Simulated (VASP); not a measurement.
Runs of VASP 6.6.1 on MoPt. All rows change the cell; the cell of one of them follows. Symmetry: P-6m2, No. 187, hexagonal system. The conventional cell has a = 2.793 Å, b = 2.793 Å, c = 4.753 Å, α = 90.00°, β = 90.00°, γ = 120.00°. Mo (site symmetry -6m2) has 6 Mo at 2.79 Å and 6 Pt at 2.87 Å as nearest neighbours. Pt (site symmetry -6m2) is surrounded by 6 Pt at 2.79 Å and 6 Mo at 2.87 Å. The cell comes from a database or a generator and needn't be the stable form of this composition.

```tsv
potentials or basis	cell	k mesh	mesh quality	gap on the mesh (eV)	pressure (GPa)
VASP PAW PBE potentials, release 64 (Mo_sv, Pt)	strained and moved within the space group	18 × 18 × 10	not flagged	none	-17.1
VASP PAW PBE potentials, release 64 (Mo_sv, Pt)	strained and moved within a subgroup	16 × 16 × 8	not flagged	none	-0.8
VASP PAW PBE potentials, release 64 (Pd, Pt)	Mo replaced by Pd, lengths x 0.969, strained and moved within the space group	18 × 18 × 10	not flagged	none	(a)
VASP PAW PBE potentials, release 64 (Pd, Pt)	Mo replaced by Pd, lengths x 0.969, strained and moved within the space group	9 × 9 × 4	coarse	none	12.2
```

Alike in all rows: task single point; level PBEsol; no spin polarisation; cutoff (eV) 520; smearing gaussian 0.1 eV.

Q: Fill in the values left out.

A: (a) 12.1.

Caveats: some runs use coarse meshes; the PAW data sets were made with another functional, which shifts forces and pressure a little (some runs); so large a pressure means that the cell lies far from this level's equilibrium, or that cutoff or potentials fall short (some runs); the potentials were made for another functional, which shifts forces and pressure (some runs).

A k mesh can miss the band edges, and the runs leave out spin-orbit coupling on Mo, Pt.

A gap of «none» marks a metal or a gap under the smearing width.

The runs don't all hold the same shells in valence.

Run times: 4 timed runs behind this (PBEsol single point; inputs of 2 atoms) took 8.1 s to 3.7 min of wall time each, on one MPI rank of Intel Xeon 6975P-C (Granite Rapids). Launch command: `mpirun -np 1 vasp_std > vasp.out`. The hosts were shared, so the times are rough.
